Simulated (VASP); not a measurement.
## Band-edge properties of AlAs

Aim: the gap of AlAs, the masses at its band edges and their response to strain. The start is a cell from a database of measured crystal structures.

Calculated with VASP 6.6.1; PBEsol; plane waves and PAW (Al, As), in the first sound run; inputs show where later runs differ.

### Step 1. Set-up

Symmetry: F-43m, No. 216, cubic system. The conventional cell has a = 5.661 Å, b = 5.661 Å, c = 5.661 Å, α = 90.00°, β = 90.00°, γ = 90.00°. Nearest to Al lie 4 As at 2.45 Å. Nearest to As lie 4 Al at 2.45 Å. Farther neighbours are not listed.

As a file:

```cif
data_structure
_symmetry_space_group_name_H-M 'F-43m'
_symmetry_Int_Tables_number 216
_cell_length_a 5.6608
_cell_length_b 5.6608
_cell_length_c 5.6608
_cell_angle_alpha 90.000
_cell_angle_beta 90.000
_cell_angle_gamma 90.000
_cell_volume 181.40
loop_
_atom_site_label
_atom_site_type_symbol
_atom_site_symmetry_multiplicity
_atom_site_Wyckoff_symbol
_atom_site_fract_x
_atom_site_fract_y
_atom_site_fract_z
_atom_site_occupancy
Al1 Al 4 a 0.00000 0.00000 0.00000 1
As1 As 4 d 0.25000 0.25000 0.75000 1
```

### Step 2. Relaxation of the atoms

The cell is kept as given; the atoms are relaxed first, so that no residual force shifts the band edges.

INCAR

```
SYSTEM = AlAs
PREC = Accurate
ENCUT = 400
EDIFF = 1E-06
NELM = 100
ISMEAR = 0
SIGMA = 0.02
LREAL = .FALSE.
ALGO = Normal
GGA = PS
NBANDS = 10
LORBIT = 11
LWAVE = .FALSE.
LCHARG = .FALSE.
KPAR = 4
IBRION = 2
NSW = 40
ISIF = 2
EDIFFG = -0.005
```

POSCAR

```
AlAs
1.0
    0.0000000000      2.8304000000      2.8304000000
    2.8304000000      0.0000000000      2.8304000000
    2.8304000000      2.8304000000      0.0000000000
Al As
1 1
Direct
    0.0000000000      0.0000000000      0.0000000000
    0.2500000000      0.2500000000      0.2500000000
```

KPOINTS

```
Automatic mesh
0
Gamma
8 8 8
0 0 0
```

The projector-augmented-wave data sets are Al and As (PBE family, release 64).

Run with:

```
$ mpirun -np 4 vasp_std
```

What it wrote:

```text
[banner, memory and clock lines left out]
running    4 mpi-ranks, on    1 nodes
 distrk:  each k-point on    1 cores,    4 groups
 distr:  one band on    1 cores,    1 groups

 POSCAR found type information on POSCAR AlAs
 POSCAR found :  2 types and       2 ions
|                                                                             |
|               ----> ADVICE to this user running VASP <----                  |
|                                                                             |
|     You enforced a specific xc type in the INCAR file but a different       |
|     [... a line on the potential file left out ...]
|     I HOPE YOU KNOW WHAT YOU ARE DOING!                                     |
|                                                                             |

 LDA part: xc-table for (Slater+PW92), standard interpolation
 POSCAR, INCAR and KPOINTS ok, starting setup
 FFT: planning ... GRIDC
 FFT: planning ... GRID_SOFT
 FFT: planning ... GRID
 WAVECAR not read
 entering main loop
       N       E                     dE             d eps       ncg     rms          rms(c)
DAV:   1     0.103164654173E+02    0.10316E+02   -0.27369E+03   588   0.490E+02
DAV:   2    -0.952033377930E+01   -0.19837E+02   -0.19244E+02   732   0.807E+01
DAV:   3    -0.103259124260E+02   -0.80558E+00   -0.80456E+00   730   0.173E+01
DAV:   4    -0.103308443653E+02   -0.49319E-02   -0.49317E-02   684   0.161E+00
DAV:   5    -0.103309306679E+02   -0.86303E-04   -0.86302E-04   680   0.202E-01    0.328E+00
DAV:   6    -0.101107357080E+02    0.22019E+00   -0.36327E-01   612   0.233E+00    0.187E+00
DAV:   7    -0.100636226703E+02    0.47113E-01   -0.17794E-01   702   0.174E+00    0.655E-01
DAV:   8    -0.100618702164E+02    0.17525E-02   -0.11090E-02   624   0.523E-01    0.925E-02
DAV:   9    -0.100618895151E+02   -0.19299E-04   -0.48344E-04   658   0.127E-01    0.457E-02
DAV:  10    -0.100619368522E+02   -0.47337E-04   -0.59380E-05   666   0.454E-02    0.612E-03
DAV:  11    -0.100619384044E+02   -0.15523E-05   -0.46694E-06   706   0.110E-02    0.518E-03
DAV:  12    -0.100619382921E+02    0.11234E-06   -0.17009E-06   396   0.581E-03
   1 F= -.10061938E+02 E0= -.10061938E+02  d E =-.100619E+02
 curvature:   0.00 expect dE= 0.000E+00 dE for cont linesearch  0.000E+00
 trial: gam= 0.00000 g(F)=  0.270E-47 g(S)=  0.000E+00 ort = 0.000E+00 (trialstep = 0.100E+01)
 search vector abs. value=  0.100E-09
 reached required accuracy - stopping structural energy minimisation
```

Wall time 3.6 s (4 MPI ranks of AMD EPYC 7R43, shared host); peak memory 0.49 GiB.

The logs omit lines about the potential files and the build; timing stands in the text.

From OUTCAR (step 2):

```text
ion  position               nearest neighbor table
   1  0.000  0.000  0.000-   2 2.45   2 2.45   2 2.45   2 2.45
   2  0.250  0.250  0.250-   1 2.45   1 2.45   1 2.45   1 2.45

  LATTYP: Found a face centered cubic cell.
 ALAT       =     5.6608000000

 Subroutine GETGRP returns: Found 24 space group operations
 (whereof 24 operations were pure point group operations)

The static configuration has the point symmetry T_d .

 Found     29 irreducible k-points:

   k-points           NKPTS =     29   k-points in BZ     NKDIM =     29   number of bands    NBANDS=     10

   dimension x,y,z NGX =    28 NGY =   28 NGZ =   28
   dimension x,y,z NGXF=    56 NGYF=   56 NGZF=   56

   ENCUT  =  400.0 eV  29.40 Ry    5.42 a.u.   6.53  6.53  6.53*2*pi/ulx,y,z

   NELECT =       8.0000    total number of electrons

 k-points in reciprocal lattice and weights: Automatic mesh
   0.00000000  0.00000000  0.00000000       0.002
   0.12500000  0.00000000  0.00000000       0.016
   0.25000000  0.00000000  0.00000000       0.016
   0.37500000  0.00000000  0.00000000       0.016
   0.50000000  0.00000000  0.00000000       0.008
   0.12500000  0.12500000  0.00000000       0.012
   0.25000000  0.12500000  0.00000000       0.047
   0.37500000  0.12500000  0.00000000       0.047
   0.50000000  0.12500000  0.00000000       0.047
[...]
-0.37500000  0.50000000  0.12500000       0.023
  -0.25000000  0.50000000  0.25000000       0.012

 average (electrostatic) potential at core
       1 -75.9420       2 -49.4153

 E-fermi :   3.8856

 k-point     1 :       0.0000    0.0000    0.0000
  band No.  band energies     occupation
      1      -8.0851      2.00000
      2       3.8027      2.00000
      3       3.8027      2.00000
      4       3.8027      2.00000
      5       5.7819      0.00000
      6       8.0644      0.00000
      7       8.0644      0.00000
      8       8.0644      0.00000
      9      12.5131      0.00000
    ...

 k-point     2 :       0.1250    0.0000    0.0000
  band No.  band energies     occupation
      1      -7.9316      2.00000
      2       2.3588      2.00000
      3       3.6410      2.00000
      4       3.6410      2.00000
      5       6.5414      0.00000
      6       8.3470      0.00000
      7       8.3470      0.00000
      8       8.4549      0.00000
      9      12.1641      0.00000
    ...

 k-point     3 :       0.2500    0.0000    0.0000
  band No.  band energies     occupation
      1      -7.5054      2.00000
      2       0.3925      2.00000
      3       3.3226      2.00000
      4       3.3226      2.00000
      5       6.3604      0.00000
      6       8.6815      0.00000
      7       8.6815      0.00000
      8      10.1824      0.00000
      9      12.0549      0.00000
    ...

  Total        0.2265884      0.2265884      0.2265884      0.0000000      0.0000000     -0.0000000
  in kB        8.0052477      8.0052477      8.0052477      0.0000000      0.0000000     -0.0000000
  external PRESSURE =       8.0052477 kB  Pullay stress =       0.0000000 kB

  energy-cutoff  :      400.00
  volume of cell :       45.35
      direct lattice vectors                 reciprocal lattice vectors
     0.000000000  2.830400000  2.830400000    -0.176653477  0.176653477  0.176653477
     2.830400000  0.000000000  2.830400000     0.176653477 -0.176653477  0.176653477
     2.830400000  2.830400000  0.000000000     0.176653477  0.176653477 -0.176653477

 POSITION                                       TOTAL-FORCE (eV/Angst)
 -----------------------------------------------------------------------------------
      0.00000      0.00000      0.00000        -0.000000     -0.000000     -0.000000
      1.41520      1.41520      1.41520         0.000000      0.000000      0.000000
 -----------------------------------------------------------------------------------
    total drift:                                0.000000      0.000000      0.000000

  FREE ENERGIE OF THE ION-ELECTRON SYSTEM (eV)
  ---------------------------------------------------
  free  energy   TOTEN  =       -10.0619382921 eV

  energy  without entropy=      -10.0619382921  energy(sigma->0) =      -10.06193829

 reached required accuracy - stopping structural energy minimisation

 total charge
# of ion       s       p       d       tot
------------------------------------------
    1        0.403   0.369   0.000   0.772
    2        1.197   1.683   0.024   2.905
--------------------------------------------------
tot          1.600   2.052   0.024   3.676

[... 3 further parts left out ...]
```

CONTCAR:

```
AlAs
   1.00000000000000
     0.0000000000000000    2.8304000000000000    2.8304000000000000
     2.8304000000000000    0.0000000000000000    2.8304000000000000
     2.8304000000000000    2.8304000000000000    0.0000000000000000
  Al              As
     1     1
Direct
     0.0000000000000000    0.0000000000000000    0.0000000000000000
     0.2500000000000000    0.2500000000000000    0.2500000000000000
```

The gap is read on the k-mesh alone, so it is an upper bound where the band edges lie off the mesh. The PAW data sets were made with PBE, which is usual practice but a small mismatch for other functionals. The run keeps the 24 symmetry operations of its start, so it cannot find a distortion of lower symmetry.

The forces vanish from the start, and no atom moves.

Numbers from this step:

* SCF cycles: 12
* electrons: 8
* bands: 10
* irreducible k-points: 29
* symmetry operations: 24
* free energy (TOTEN): -10.06 eV
* Fermi energy: 3.886 eV
* pressure: 0.8005 GPa
* metallic: no
* valence top at k: 0, 0, 0
* conduction bottom at k: 0.5, 0.5, 0
* least direct gap at k: 0, 0, 0
* gap on the k-mesh: 1.318 eV
* least direct gap on the k-mesh: 1.979 eV

### Step 3. Bands on a dense mesh

A dense even mesh and a path are solved together, since either alone can miss a band edge.

Changes to INCAR since step 2:

```diff
@@ -10,3 +10,3 @@
 GGA = PS
-NBANDS = 10
+NBANDS = 16
 LORBIT = 11
@@ -15,5 +15,2 @@
 KPAR = 4
-IBRION = 2
-NSW = 40
 ISIF = 2
-EDIFFG = -0.005
```

POSCAR is that of step 2.

KPOINTS

```
Automatic mesh
0
Gamma
12 12 12
0 0 0
```

KPOINTS_OPT

```
Line mode
24
Line-mode
Reciprocal
  0.00000000   0.00000000   0.00000000 GAMMA
  0.50000000   0.00000000   0.50000000 X

  0.50000000   0.00000000   0.50000000 X
  0.50000000   0.25000000   0.75000000 W

  0.50000000   0.25000000   0.75000000 W
  0.37500000   0.37500000   0.75000000 K

  0.37500000   0.37500000   0.75000000 K
  0.00000000   0.00000000   0.00000000 GAMMA

  0.00000000   0.00000000   0.00000000 GAMMA
  0.50000000   0.50000000   0.50000000 L

  0.50000000   0.50000000   0.50000000 L
  0.62500000   0.25000000   0.62500000 U

  0.62500000   0.25000000   0.62500000 U
  0.50000000   0.25000000   0.75000000 W

  0.50000000   0.25000000   0.75000000 W
  0.50000000   0.50000000   0.50000000 L

  0.50000000   0.50000000   0.50000000 L
  0.37500000   0.37500000   0.75000000 K

  0.62500000   0.25000000   0.62500000 U
  0.50000000   0.00000000   0.50000000 X
```

Run with:

```
$ mpirun -np 4 vasp_std
```

What it wrote:

```text
[banner, memory and clock lines left out]
running    4 mpi-ranks, on    1 nodes
 distrk:  each k-point on    1 cores,    4 groups
 distr:  one band on    1 cores,    1 groups

 POSCAR found type information on POSCAR AlAs
 POSCAR found :  2 types and       2 ions
 [... a notice as in an earlier step ...]

 LDA part: xc-table for (Slater+PW92), standard interpolation
 POSCAR, INCAR and KPOINTS ok, starting setup
 FFT: planning ... GRIDC
 FFT: planning ... GRID_SOFT
 FFT: planning ... GRID
 WAVECAR not read
 entering main loop
       N       E                     dE             d eps       ncg     rms          rms(c)
DAV:   1     0.106690894771E+02    0.10669E+02   -0.23511E+03  2320   0.294E+02
DAV:   2    -0.955478353506E+01   -0.20224E+02   -0.19287E+02  3080   0.679E+01
DAV:   3    -0.103265332050E+02   -0.77175E+00   -0.77089E+00  3040   0.120E+01
DAV:   4    -0.103318566968E+02   -0.53235E-02   -0.53233E-02  2944   0.118E+00
DAV:   5    -0.103319509180E+02   -0.94221E-04   -0.94221E-04  3120   0.151E-01    0.328E+00
DAV:   6    -0.101121970937E+02    0.21975E+00   -0.28862E-01  2824   0.145E+00    0.189E+00
DAV:   7    -0.100652481811E+02    0.46949E-01   -0.15198E-01  3016   0.113E+00    0.646E-01
DAV:   8    -0.100636114025E+02    0.16368E-02   -0.94915E-03  2760   0.355E-01    0.766E-02
DAV:   9    -0.100636440059E+02   -0.32603E-04   -0.41790E-04  2984   0.826E-02    0.464E-02
DAV:  10    -0.100636785979E+02   -0.34592E-04   -0.36412E-05  3048   0.224E-02    0.186E-02
DAV:  11    -0.100636899515E+02   -0.11354E-04   -0.17325E-05  2848   0.152E-02    0.738E-03
DAV:  12    -0.100636895745E+02    0.37702E-06   -0.85548E-07  2504   0.376E-03
   1 F= -.10063690E+02 E0= -.10063690E+02  d E =-.203281E-24
 Start KPOINTS_OPT (optional k-point list driver)
k-point batch [1-72\240]
       N       E                     dE             ncg
DAV:   1     0.836297488881E+03   -0.14414E+05     2320
DAV:   2    -0.529341714649E+03   -0.13656E+04     3072
DAV:   3    -0.576308717406E+03   -0.46967E+02     3032
DAV:   4    -0.576624310729E+03   -0.31559E+00     2976
DAV:   5    -0.576629939166E+03   -0.56284E-02     3104
DAV:   6    -0.576630078073E+03   -0.13891E-03     2992
DAV:   7    -0.576630081581E+03   -0.35073E-05     2752
DAV:   8    -0.576630081823E+03   -0.24241E-06     2392
[...]
k-point batch [217-240\240]
       N       E                     dE             ncg
DAV:   1     0.117017344418E+05   -0.58999E+04      776
DAV:   2     0.112651039299E+05   -0.43663E+03     1056
DAV:   3     0.112512100765E+05   -0.13894E+02      968
DAV:   4     0.112511054775E+05   -0.10460E+00      968
DAV:   5     0.112511033649E+05   -0.21126E-02     1024
DAV:   6     0.112511033109E+05   -0.54004E-04      984
DAV:   7     0.112511033095E+05   -0.13698E-05      912
DAV:   8     0.112511033094E+05   -0.97383E-07      728
```

The job ended after 26 s (4 MPI ranks; peak memory 0.68 GiB; 1.7 min of CPU time).

From OUTCAR (step 3):

```text
The static configuration has the point symmetry T_d .

 Found     72 irreducible k-points:

   k-points           NKPTS =     72   k-points in BZ     NKDIM =     72   number of bands    NBANDS=     16

   NELECT =       8.0000    total number of electrons

 E-fermi :   3.9369

 k-point     1 :       0.0000    0.0000    0.0000
  band No.  band energies     occupation
      1      -8.0866      2.00000
      2       3.8012      2.00000
      3       3.8012      2.00000
      4       3.8012      2.00000
      5       5.7808      0.00000
      6       8.0642      0.00000
      7       8.0642      0.00000
      8       8.0642      0.00000
      9      12.5127      0.00000
    ...

 k-point     2 :       0.0833    0.0000    0.0000
  band No.  band energies     occupation
      1      -8.0177      2.00000
      2       3.0072      2.00000
      3       3.7244      2.00000
      4       3.7244      2.00000
      5       6.3180      0.00000
      6       8.1731      0.00000
      7       8.2021      0.00000
      8       8.2021      0.00000
      9      12.4251      0.00000
    ...

  Total        0.2299332      0.2299332      0.2299332     -0.0000000      0.0000000      0.0000000
  in kB        8.1234176      8.1234176      8.1234176     -0.0000000      0.0000000      0.0000000
  external PRESSURE =       8.1234176 kB  Pullay stress =       0.0000000 kB

 POSITION                                       TOTAL-FORCE (eV/Angst)
 -----------------------------------------------------------------------------------
      0.00000      0.00000      0.00000         0.000000      0.000000      0.000000
      1.41520      1.41520      1.41520        -0.000000     -0.000000     -0.000000
 -----------------------------------------------------------------------------------
    total drift:                                0.000000      0.000000      0.000000

  FREE ENERGIE OF THE ION-ELECTRON SYSTEM (eV)
  ---------------------------------------------------
  free  energy   TOTEN  =       -10.0636895745 eV

  energy  without entropy=      -10.0636895745  energy(sigma->0) =      -10.06368957

 total charge
# of ion       s       p       d       tot
------------------------------------------
    1        0.403   0.369   0.000   0.772
    2        1.197   1.682   0.024   2.904
--------------------------------------------------
tot          1.600   2.051   0.024   3.676

[... 6 parts as in an earlier step ...]

[... 6 further parts left out ...]
```

Numbers from this step:

- bands: 16
- irreducible k-points: 72
- Fermi energy: 3.937 eV
- pressure: 0.8123 GPa
- least gap on mesh and path: 1.319 eV
- least direct gap on mesh and path: 1.980 eV

Electronic bands along the path, in eV, zero at the valence-band top; v1 is the highest filled band, c1 the lowest empty one:

```csv
point,v3,v2,v1,c1,c2,c3,c4
Γ,0.00,0.00,0.00,1.98,4.26,4.26,4.26
0.52 of the way,-3.38,-1.42,-1.42,2.42,3.60,6.98,6.98
X,-5.44,-2.19,-2.19,1.32,2.22,10.28,10.28
0.48 of the way,-5.30,-2.69,-2.54,2.32,3.25,8.20,8.94
W,-5.09,-3.22,-2.86,4.23,5.62,5.65,5.97
0.52 of the way,-5.14,-3.37,-2.30,2.99,5.01,6.72,7.40
K,-5.18,-3.46,-1.81,2.14,4.91,8.13,8.26
0.48 of the way,-3.84,-2.14,-0.51,3.66,4.98,5.23,5.86
Γ,0.00,0.00,0.00,1.98,4.26,4.26,4.26
0.48 of the way,-3.25,-0.45,-0.45,2.59,4.87,4.87,6.22
L,-5.60,-0.83,-0.83,2.08,4.63,4.63,7.58
0.48 of the way,-5.37,-2.41,-1.23,2.93,4.83,5.73,7.73
U,-5.18,-3.46,-1.81,2.14,4.91,8.13,8.26
0.48 of the way,-5.14,-3.37,-2.30,2.99,5.01,6.72,7.40
W,-5.09,-3.22,-2.86,4.23,5.62,5.65,5.97
0.52 of the way,-5.30,-2.63,-1.50,3.57,4.14,6.49,7.65
L,-5.60,-0.83,-0.83,2.08,4.63,4.63,7.58
0.48 of the way,-5.37,-2.41,-1.23,2.93,4.83,5.73,7.73
K,-5.18,-3.46,-1.81,2.14,4.91,8.13,8.26
jump to U,-5.18,-3.46,-1.81,2.14,4.91,8.13,8.26
0.52 of the way,-5.37,-2.71,-2.10,1.67,2.89,9.54,9.58
X,-5.44,-2.19,-2.19,1.32,2.22,10.28,10.28
```

Of the projections kept (Al, As), the largest for each band there; the rest of the weight can lie on other orbitals:

```csv
point,v3,v2,v1,c1,c2,c3,c4
Γ,As 0.93,As 0.93,As 0.93,As 0.64,Al 0.72,Al 0.72,Al 0.72
X,Al 0.52,As 0.77,As 0.77,As 0.57,Al 0.58,As 0.63,As 0.63
W,Al 0.56,As 0.81,As 0.72,As 0.98,As 0.63,Al 0.58,Al 0.53
K,Al 0.53,As 0.76,As 0.79,As 0.51,As 0.67,As 0.63,As 0.52
Γ,As 0.93,As 0.93,As 0.93,As 0.64,Al 0.72,Al 0.72,Al 0.72
L,As 0.56,As 0.84,As 0.84,Al 0.53,Al 0.55,Al 0.55,As 0.88
```

The electronic bands as a text plot (rows in eV, shown from -5.6 to 7.3 only):

```
    7.1 |  +++      +  +  +  ++              ++ +           +
    6.5 |            + +  ++          +      +   + +++
    6.0 |   +        ++    ++++             ++   +++       ++
    5.4 |  +          +  +  ++ +     +        +   +   +   ++ +
    4.9 | +          + ++    ++ +   +++++++++  +++ +   +++
    4.4 |+            +        ++++++     ++      + ++++ ++   +
    3.8 | ++++      ++       ++                  + +++
    3.3 |  +        +  +   ++  +                      +
    2.7 | + + ++   +      +     +   +++    +++  +      +  +++  +
    2.2 |+   ++ ++++    ++       +++   ++++   ++        ++   ++ +
    1.7 |      ++ +                                            +
    1.1 |        +                                              +
    0.6 |
    0.1 |*                     ******
   -0.5 | **                 ** ** * ***
   -1.0 | * *              **  *        *****         *****
   -1.6 |  * **          **   * *   *      * ***     *     ***
   -2.1 |      ****     *    * *                *   * *   *   ***
   -2.6 |   *      *****    *        *      *    *** *     *   *
   -3.2 |    *      *****  *  *              ** *****       * *
   -3.7 |                **  *        *        *             *
   -4.3 |     *             *          *
   -4.8 |      *          **
   -5.3 |       **********              *************************
         Γ       X    W  K        Γ      L     U  W     L   K|U X
```

At this level the gap is 1.32 eV.

The path shows an indirect gap of 1.32 eV (valence top at Γ, conduction bottom at X). The least direct gap is 1.98 eV.

(Part 1 of 7 ends here.)

[Lines on the potential files, build, host, timing and source positions are cut from VASP's logs without a mark.]

[Logs are printed without paths, hosts, clocks, repeated set-up lines and the standing remarks that a program may print on its own settings, such as how far it seeks lower states.]

[Hosts, paths, dates, database ids (printed as entryN), source tags and the programs' standing remarks are cut or masked in the printed files.]

[In band tables of VASP the shares of atoms and orbitals are scaled to a sum of 1 inside the atoms' spheres.]
